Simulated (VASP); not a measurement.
# SnS2 (Berndtite-2T): time-dependent DFT spectra, part 2 of 2

Wanted: excitation energies of SnS2 (Berndtite-2T) from time-dependent DFT. No run with exact exchange ended well, so the account stays semilocal. The cell is of the CdI2 type, one of the forms listed for this formula. The start is a cell from a database of measured crystal structures.

VASP 6.6.1, plane waves and PAW; the level of theory is named at each step.

So far. Step 2 (Relaxation): At LDA, with these data sets, the largest force is down to 7.2e-4 eV/Å.

The database entry behind the starting cell differs from later determinations by our own check (c about 0.5 % short), so it need not match the best structure at ambient conditions.

### Step 4. Empty bands

Level of this step: LDA; plane waves and PAW (Sn_d, S) (VASP).

ALGO = Exact diagonalises the converged Hamiltonian in one step, and LOPTICS writes the k-derivatives of the orbitals (WAVEDER), which give the transition dipoles.

INCAR

```
SYSTEM = SnS2
PREC = Accurate
ENCUT = 300
ISMEAR = 0
SIGMA = 0.01
LREAL = .FALSE.
GGA = CA
NBANDS = 32
ALGO = Exact
NELM = 1
LWAVE = .TRUE.
LCHARG = .FALSE.
LOPTICS = .TRUE.
NEDOS = 1000
CSHIFT = 0.1
```

POSCAR

```
SnS2
1.0
    3.6390000000      0.0000000000      0.0000000000
   -1.8195000000      3.1514664444      0.0000000000
    0.0000000000      0.0000000000      5.8680000000
Sn S
1 2
Direct
    0.0000000000      0.0000000000      0.0000000000
    0.6666666667      0.3333333333      0.7495504681
    0.3333333333      0.6666666667      0.2504495319
```

KPOINTS

```
Automatic mesh
0
Gamma
6 6 4
0 0 0
```

The projector-augmented-wave data sets are Sn_d and S (PBE family, release 64).

On the command line:

```bash
> mpirun -np 4 vasp_std
```

The program printed:

```text
[banner, memory and clock lines left out]
running    4 mpi-ranks, on    1 nodes
 distrk:  each k-point on    4 cores,    1 groups
 distr:  one band on    1 cores,    4 groups

 POSCAR found type information on POSCAR SnS
 POSCAR found :  2 types and       3 ions
 [... a notice as in an earlier step ...]

 LDA part: xc-table for (Slater(with rela. corr.)+CA(PZ))
 , standard interpolation
 found WAVECAR, reading the header
  number of bands has changed, file:    19 present:    32
  trying to continue reading WAVECAR, but it might fail
 POSCAR, INCAR and KPOINTS ok, starting setup
 FFT: planning ... GRIDC
 FFT: planning ... GRID_SOFT
 FFT: planning ... GRID
 reading WAVECAR
 random initialization beyond band           19
 the WAVECAR file was read successfully
 initial charge from wavefunction
 entering main loop
       N       E                     dE             d eps       ncg     rms          rms(c)
DIA:   1    -0.151216591574E+02   -0.15122E+02    0.00000E+00     0   0.000E+00
   1 F= -.15121659E+02 E0= -.15121659E+02  d E =-.133781E-14
 writing wavefunctions
 optical routines
 imaginary and real dielectric function
 recalculating local potential from charge density
 direction            1
 direction            2
 direction            3
```

Wall time 8.2 s (4 MPI ranks of AMD EPYC 9R45, shared host); peak memory 0.72 GiB.

From OUTCAR (step 4):

```text
The static configuration has the point symmetry D_3d.

 Found     24 irreducible k-points:

   k-points           NKPTS =     24   k-points in BZ     NKDIM =     24   number of bands    NBANDS=     32

   NELECT =      26.0000    total number of electrons

 E-fermi :   4.6560

 k-point     2 :       0.1667    0.0000    0.0000
  band No.  band energies     occupation
    ...
      9       2.0105      2.00000
     10       3.1631      2.00000
     11       3.1647      2.00000
     12       4.4858      2.00000
     13       4.5640      2.00000
     14       7.3957      0.00000
     15       8.8983      0.00000
     16       9.9593      0.00000
     17      10.4038      0.00000
     18      12.3972      0.00000
    ...

 k-point     3 :       0.3333    0.0000    0.0000
  band No.  band energies     occupation
    ...
      9       0.5513      2.00000
     10       1.8047      2.00000
     11       2.3210      2.00000
     12       4.1046      2.00000
     13       4.3996      2.00000
     14       6.6092      0.00000
     15       9.1247      0.00000
     16      10.6946      0.00000
     17      10.7808      0.00000
     18      11.7227      0.00000
    ...

  Total       -0.3710435     -0.3710435     -0.5014563      0.0000000      0.0000000      0.0000000
  in kB       -8.8338610     -8.8338610    -11.9387498      0.0000000      0.0000000      0.0000000
  external PRESSURE =      -9.8688240 kB  Pullay stress =       0.0000000 kB

 POSITION                                       TOTAL-FORCE (eV/Angst)
 -----------------------------------------------------------------------------------
      0.00000      0.00000      0.00000         0.000000      0.000000      0.000000
      1.81950      1.05049      4.39836        -0.000000      0.000000      0.001559
     -0.00000      2.10098      1.46964         0.000000     -0.000000     -0.001559
 -----------------------------------------------------------------------------------
    total drift:                                0.000000      0.000000     -0.000000

  FREE ENERGIE OF THE ION-ELECTRON SYSTEM (eV)
  ---------------------------------------------------
  free  energy   TOTEN  =       -15.1216591574 eV

  energy  without entropy=      -15.1216591574  energy(sigma->0) =      -15.12165916

 plasma frequency squared (from intraband transitions) (eV^2)
  --------------------------------------------------------------------------------------
       0.000      -0.000       0.000
      -0.000       0.000       0.000
       0.000       0.000       0.000

[... 8 parts as in an earlier step ...]

[... 4 further parts left out ...]
```

WAVECAR now holds 32 bands for 26 electrons. Its independent-particle dielectric tensor has xx, yy, zz = 10.2, 10.2, 9.2 on this mesh, which isn't tested for convergence in mesh or bands and lacks local fields.

### Step 5. Casida equation on LDA

This step: time-dependent LDA, Casida form; plane waves and PAW (Sn_d, S) (VASP 6.6.1).

The Casida equation, in the Tamm-Dancoff approximation (ANTIRES = 0), couples the pairs by a local exchange-correlation kernel; a semilocal kernel is short-ranged. On this coarse mesh the spectra break into peaks of single stars of k points, and those at the smallest gap weigh too much.

INCAR

```
SYSTEM = SnS2
PREC = Accurate
ENCUT = 300
ISMEAR = 0
SIGMA = 0.01
LREAL = .FALSE.
GGA = CA
NBANDS = 32
ALGO = TDHF
NBANDSO = 5
NBANDSV = 4
OMEGAMAX = 25
NEDOS = 1000
CSHIFT = 0.1
PRECFOCK = Fast
LWAVE = .FALSE.
LCHARG = .FALSE.
ANTIRES = 0
LFXC = .TRUE.
LADDER = .FALSE.
```

POSCAR is that of step 4.

KPOINTS is that of step 4.

On the command line:

```bash
> mpirun -np 4 vasp_std
```

The program printed:

```text
[banner, memory and clock lines left out]
running    4 mpi-ranks, on    1 nodes
 distrk:  each k-point on    4 cores,    1 groups
 distr:  one band on    1 cores,    4 groups

 POSCAR found type information on POSCAR SnS
 POSCAR found :  2 types and       3 ions
|                                                                             |
|               ----> ADVICE to this user running VASP <----                  |
|                                                                             |
|     You enforced a specific xc type in the INCAR file but a different       |
|     [... a line on the potential file left out ...]
|     I HOPE YOU KNOW WHAT YOU ARE DOING!                                     |
|                                                                             |

|                                                                             |
|           W    W    AA    RRRRR   N    N  II  N    N   GGGG   !!!           |
|           W    W   A  A   R    R  NN   N  II  NN   N  G    G  !!!           |
|           W    W  A    A  R    R  N N  N  II  N N  N  G       !!!           |
|           W WW W  AAAAAA  RRRRR   N  N N  II  N  N N  G  GGG   !            |
|           WW  WW  A    A  R   R   N   NN  II  N   NN  G    G                |
|           W    W  A    A  R    R  N    N  II  N    N   GGGG   !!!           |
|                                                                             |
|     The default for ENCUTGWSOFT is different in this version of VASP.       |
|     please manually set ENCUTGWSOFT =200 in the INCAR file.                 |
|                                                                             |

 LDA part: xc-table for (Slater(with rela. corr.)+CA(PZ))
 , standard interpolation
 found WAVECAR, reading the header
 POSCAR, INCAR and KPOINTS ok, starting setup
 FFT: planning ... GRIDC
 FFT: planning ... GRID_SOFT
 FFT: planning ... GRID
 reading WAVECAR
 the WAVECAR file was read successfully
 initial charge from wavefunction
 available memory per node:     64.45 GB, setting MAXMEM to     65992

 The Fermi energy was updated, please check that it is located mid-gap
 values below the HOMO (VB) or above the LUMO (CB) will cause erroneous energies
 E-fermi :   5.2615

 the WAVEDER file was read successfully
 responsefunction array rank=     460
 LDA part: xc-table for (Slater(with rela. corr.)+CA(PZ))
 , standard interpolation

 min. memory requirement per mpi rank     83.3 MB, per node    333.3 MB

 Doing            0  frequencies on each core in blocks of            0
 parallelization over k-points
 Using distributed matrix
 Using distributed eigensolver
 allocating two-electron 4 orbital integral table    5    4    5    4
 BSE setting up matrix
 available memory per node:     64.39 GB, setting MAXMEM to     65932
 Calculate matrix elements of the BSE Hamiltonian:
 Workload is divided into blocks of two-electron 4 orbital integrals computed in
  parallel.
 Each block/integral has dimensions  of (   5,   4,   5,   4) orbitals
 Total number of blocks/integrals:                10440
 Number of spins:                                     1
 Number of kpoints:                                 144
 Spin channel:                                        1
  Number of blocks of unoccupied bands:               1
  Number of blocks of occupied bands:                 1
 Number of rows/columns of blocks:                  144

                                                        Time (sec)
               Integrals                 Ranks       Real         CPU
  [         1 -        576/     10440]     4         0.31        0.00
  [       577 -       1152/     10440]     4         0.62        0.00
  [      1153 -       1728/     10440]     4         0.93        0.00
  [      1729 -       2304/     10440]     4         1.24        0.00
  [      2305 -       2880/     10440]     4         1.55        0.00
  [      2881 -       3456/     10440]     4         1.86        0.00
  [      3457 -       4032/     10440]     4         2.16        0.00
  [      4033 -       4608/     10440]     4         2.47        0.00
  [      4609 -       5184/     10440]     4         2.77        0.00
  [      5185 -       5760/     10440]     4         3.08        0.00
  [      5761 -       6336/     10440]     4         3.39        0.00
  [      6337 -       6912/     10440]     4         3.70        0.00
  [      6913 -       7488/     10440]     4         4.00        0.00
  [      7489 -       8064/     10440]     4         4.32        0.00
  [      8065 -       8640/     10440]     4         4.63        0.00
  [      8641 -       9216/     10440]     4         4.94        0.00
  [      9217 -       9792/     10440]     4         5.25        0.00
  [      9793 -      10368/     10440]     4         5.56        0.00
  [     10369 -      10440/     10440]     4         5.64        0.00

 BSE redistributing all elements
 BSE diagonalizing matrix PDSYEVX_ZHEEVX_DESC
 BSE calculating oscillator strength
```

Run time: 11 s. Hardware: 4 MPI ranks; peak memory 0.97 GiB; 41 s of CPU time.

From OUTCAR (step 5):

```text
   k-points           NKPTS =     24   k-points in BZ     NKDIM =    144   number of bands    NBANDS=     32

   NELECT =      26.0000    total number of electrons

 E-fermi :   5.2615

[... 7 parts as in an earlier step ...]

[... 2 further parts left out ...]
```

Numbers from this step:

| Property | Result |
| --- | --- |
| lowest excitation | 1.774 eV |

The imaginary dielectric function has structure finer than the step of the table below, so its rows give means over 0.5 eV, whole bins alone (the curve runs from 0 to 25 eV). Peaks (eV: height): xx 2.43: 7.86, 3.88: 20.5, 4.38: 17.8, 4.88: 16.9, 6.93: 10.8; zz 11.84: 57.6.

From 5 filled and 4 empty bands alone, without any pair above OMEGAMAX = 25 eV, so strength is missing wherever others contribute; lines are broadened by CSHIFT, which also makes the tail under the first line. The imaginary dielectric function by photon energy; means over each step:

```
photon energy (eV)       xx       zz
               0.5   0.0594   0.0552
               1.0    0.152    0.164
               1.5    0.666     1.06
               2.0     1.84     4.46
               2.5     5.21     4.99
               3.0     4.73     4.20
               3.5     7.31     1.97
               4.0     15.7     1.02
               4.5     15.6     1.42
               5.0     12.5     1.78
               5.5     9.42     4.76
               6.0     8.71     5.43
               6.5     7.80     3.95
               7.0     9.61     3.96
               7.5     6.51     2.75
               8.0     2.61     3.42
               8.5     2.93     2.18
               9.0     2.27     2.39
               9.5     1.25     3.23
              10.0    0.854     3.04
              10.5    0.543     2.96
              11.0    0.184     4.15
              11.5   0.0992     12.3
              12.0   0.0550     22.9
              12.5   0.0423     1.55
              13.0   0.0342    0.507
              13.5   0.0285    0.258
              14.0   0.0241    0.158
              14.5   0.0207    0.108
              15.0   0.0180   0.0786
              15.5   0.0158   0.0600
              16.0   0.0139   0.0474
              16.5   0.0123   0.0385
              17.0   0.0110   0.0319
              17.5  0.00991   0.0268
              18.0  0.00895   0.0229
              18.5  0.00808   0.0197
              19.0  0.00737   0.0172
              19.5  0.00673   0.0151
              20.0  0.00615   0.0134
              20.5  0.00565   0.0119
              21.0  0.00521   0.0107
              21.5  0.00481  0.00964
              22.0  0.00444  0.00874
              22.5  0.00412  0.00794
              23.0  0.00382  0.00724
              23.5  0.00356  0.00664
              24.0  0.00332  0.00609
              24.5  0.00310  0.00561
```

The lowest excitation lies at 1.774 eV, +6 meV against the direct gap of these orbitals. Peak heights aren't converged with the mesh, least of all at the onset.

### Step 6. Random-phase approximation on LDA

This step: RPA spectrum on LDA; plane waves and PAW (Sn_d, S) (VASP 6.6.1).

With the exchange-correlation kernel off, only the local fields remain: the random-phase approximation.

INCAR, as its differences from that of step 5:

```diff
@@ -18,3 +18,3 @@
 ANTIRES = 0
-LFXC = .TRUE.
+LFXC = .FALSE.
 LADDER = .FALSE.
```

POSCAR is that of step 5.

KPOINTS is that of step 5.

On the command line:

```bash
> mpirun -np 4 vasp_std
```

The program printed:

```text
[banner, memory and clock lines left out]
 LDA part: xc-table for (Slater(with rela. corr.)+CA(PZ))
 , standard interpolation
 found WAVECAR, reading the header
 POSCAR, INCAR and KPOINTS ok, starting setup
 FFT: planning ... GRIDC
 FFT: planning ... GRID_SOFT
 FFT: planning ... GRID
 reading WAVECAR
 the WAVECAR file was read successfully
 initial charge from wavefunction
 available memory per node:     64.42 GB, setting MAXMEM to     65969

 Doing            0  frequencies on each core in blocks of            0
 parallelization over k-points
 Using distributed matrix
 Using distributed eigensolver
 allocating two-electron 4 orbital integral table    5    4    5    4
 BSE setting up matrix
 available memory per node:     64.36 GB, setting MAXMEM to     65904
 Calculate matrix elements of the BSE Hamiltonian:
 Workload is divided into blocks of two-electron 4 orbital integrals computed in
  parallel.
 Each block/integral has dimensions  of (   5,   4,   5,   4) orbitals
 Total number of blocks/integrals:                10440
 Number of spins:                                     1
 Number of kpoints:                                 144
 Spin channel:                                        1
  Number of blocks of unoccupied bands:               1
  Number of blocks of occupied bands:                 1
 Number of rows/columns of blocks:                  144

                                                        Time (sec)
               Integrals                 Ranks       Real         CPU
  [         1 -        576/     10440]     4         0.30        0.00
  [       577 -       1152/     10440]     4         0.61        0.00
  [      1153 -       1728/     10440]     4         0.91        0.00
  [      1729 -       2304/     10440]     4         1.22        0.00
  [      2305 -       2880/     10440]     4         1.52        0.00
  [      2881 -       3456/     10440]     4         1.83        0.00
  [      3457 -       4032/     10440]     4         2.13        0.00
  [      4033 -       4608/     10440]     4         2.43        0.00
  [      4609 -       5184/     10440]     4         2.72        0.00
  [      5185 -       5760/     10440]     4         3.03        0.00
  [      5761 -       6336/     10440]     4         3.33        0.00
  [      6337 -       6912/     10440]     4         3.64        0.00
  [      6913 -       7488/     10440]     4         3.95        0.00
  [      7489 -       8064/     10440]     4         4.25        0.00
  [      8065 -       8640/     10440]     4         4.55        0.00
  [      8641 -       9216/     10440]     4         4.85        0.00
  [      9217 -       9792/     10440]     4         5.15        0.00
  [      9793 -      10368/     10440]     4         5.46        0.00
  [     10369 -      10440/     10440]     4         5.53        0.00

[... 7 parts as in an earlier step ...]
```

Run time: 10 s. Hardware: 4 MPI ranks; peak memory 0.99 GiB.

OUTCAR, selected parts (step 6):

```text
   NELECT =      26.0000    total number of electrons

 E-fermi :   5.2615

[... 8 parts as in an earlier step ...]

[... 2 further parts left out ...]
```

This step gave:

| Quantity | Value |
| --- | --- |
| lowest excitation | 1.775 eV |

The imaginary dielectric function has structure finer than the step of the table below, so its rows give means over 1 eV, whole bins alone (the curve runs from 0 to 25 eV). Peaks (eV: height): xx 2.4: 7.5, 3.9: 17.8, 4.4: 16.7, 4.9: 16.3, 7.1: 11.1; zz 12.3: 69.4.

From 5 filled and 4 empty bands alone, without any pair above OMEGAMAX = 25 eV, so strength is missing wherever others contribute; lines are broadened by CSHIFT, which also makes the tail under the first line. The imaginary dielectric function by photon energy; means over each step:

```
photon energy (eV)       xx       zz
                 1    0.168    0.203
                 2     2.64     3.86
                 3     4.50     3.78
                 4     12.7     1.37
                 5     11.6     1.88
                 6     8.18     4.90
                 7     9.55     3.46
                 8     4.82     2.78
                 9     2.70     1.88
                10     1.01     2.39
                11    0.256     2.14
                12   0.0645     19.6
                13   0.0379     2.17
                14   0.0263    0.276
                15   0.0194    0.112
                16   0.0149   0.0617
                17   0.0118   0.0393
                18  0.00949   0.0273
                19  0.00780   0.0201
                20  0.00650   0.0153
                21  0.00548   0.0121
                22  0.00467  0.00978
                23  0.00402  0.00804
                24  0.00349  0.00671
```

The lowest excitation lies at 1.775 eV, +8 meV against the direct gap of these orbitals. Peak heights aren't converged with the mesh, least of all at the onset.

### Step 7. Summary

This step: time-dependent LDA; plane waves and PAW (VASP 6.6.1).

No new run; the numbers come from the runs before.

Cost is wall time times ranks on a shared host, for this step alone, without the steps before it. Excitations by level:

```
                 level  first excitation (eV)  cost (core minutes)
Casida equation on LDA                  1.774                 0.72
  random phases on LDA                  1.775                 0.69
```

### Step 8. Results

```yaml
casida_equation_on_lda: lowest vertical excitation 1.774 eV; direct gap 1.767 eV
rpa_on_lda: lowest vertical excitation 1.775 eV; direct gap 1.767 eV
```

In words: The LDA kernel binds nothing: its lowest excitation, 1.774 eV, sits at the direct gap of 1.767 eV. Only the bands set by NBANDSO and NBANDSV form pairs, and any pair above OMEGAMAX = 25 eV is dropped, so the spectrum is that of this window; the window can cut degenerate bands, and the ratio of directions in the curves is that of the window, not of the crystal. Spin-orbit coupling is left out; with Sn in the cell it can split or shift band edges, by an amount that depends on which atoms form them and isn't tested here. Not tabulated here, as repeats of values shown or as unfit to read for their mesh, reference level or band range: gaps (relaxation); eps2 curves (empty bands); eps1 curves and static values (Casida equation, empty bands, random phases); line lists of runs without attraction (Casida equation, random phases).

[Lines on the potential files, build, host, timing and source positions are cut from VASP's logs without a mark.]

[Logs are printed without paths, hosts, clocks, repeated set-up lines and the standing remarks that a program may print on its own settings, such as how far it seeks lower states.]

[Hosts, paths, dates, database ids (printed as entryN), source tags and the programs' standing remarks are cut or masked in the printed files.]

[Pressures printed for these runs are not shown converged in the cutoff: they can be off by several GPa and have the wrong sign.]

[In band tables of VASP the shares of atoms and orbitals are scaled to a sum of 1 inside the atoms' spheres.]
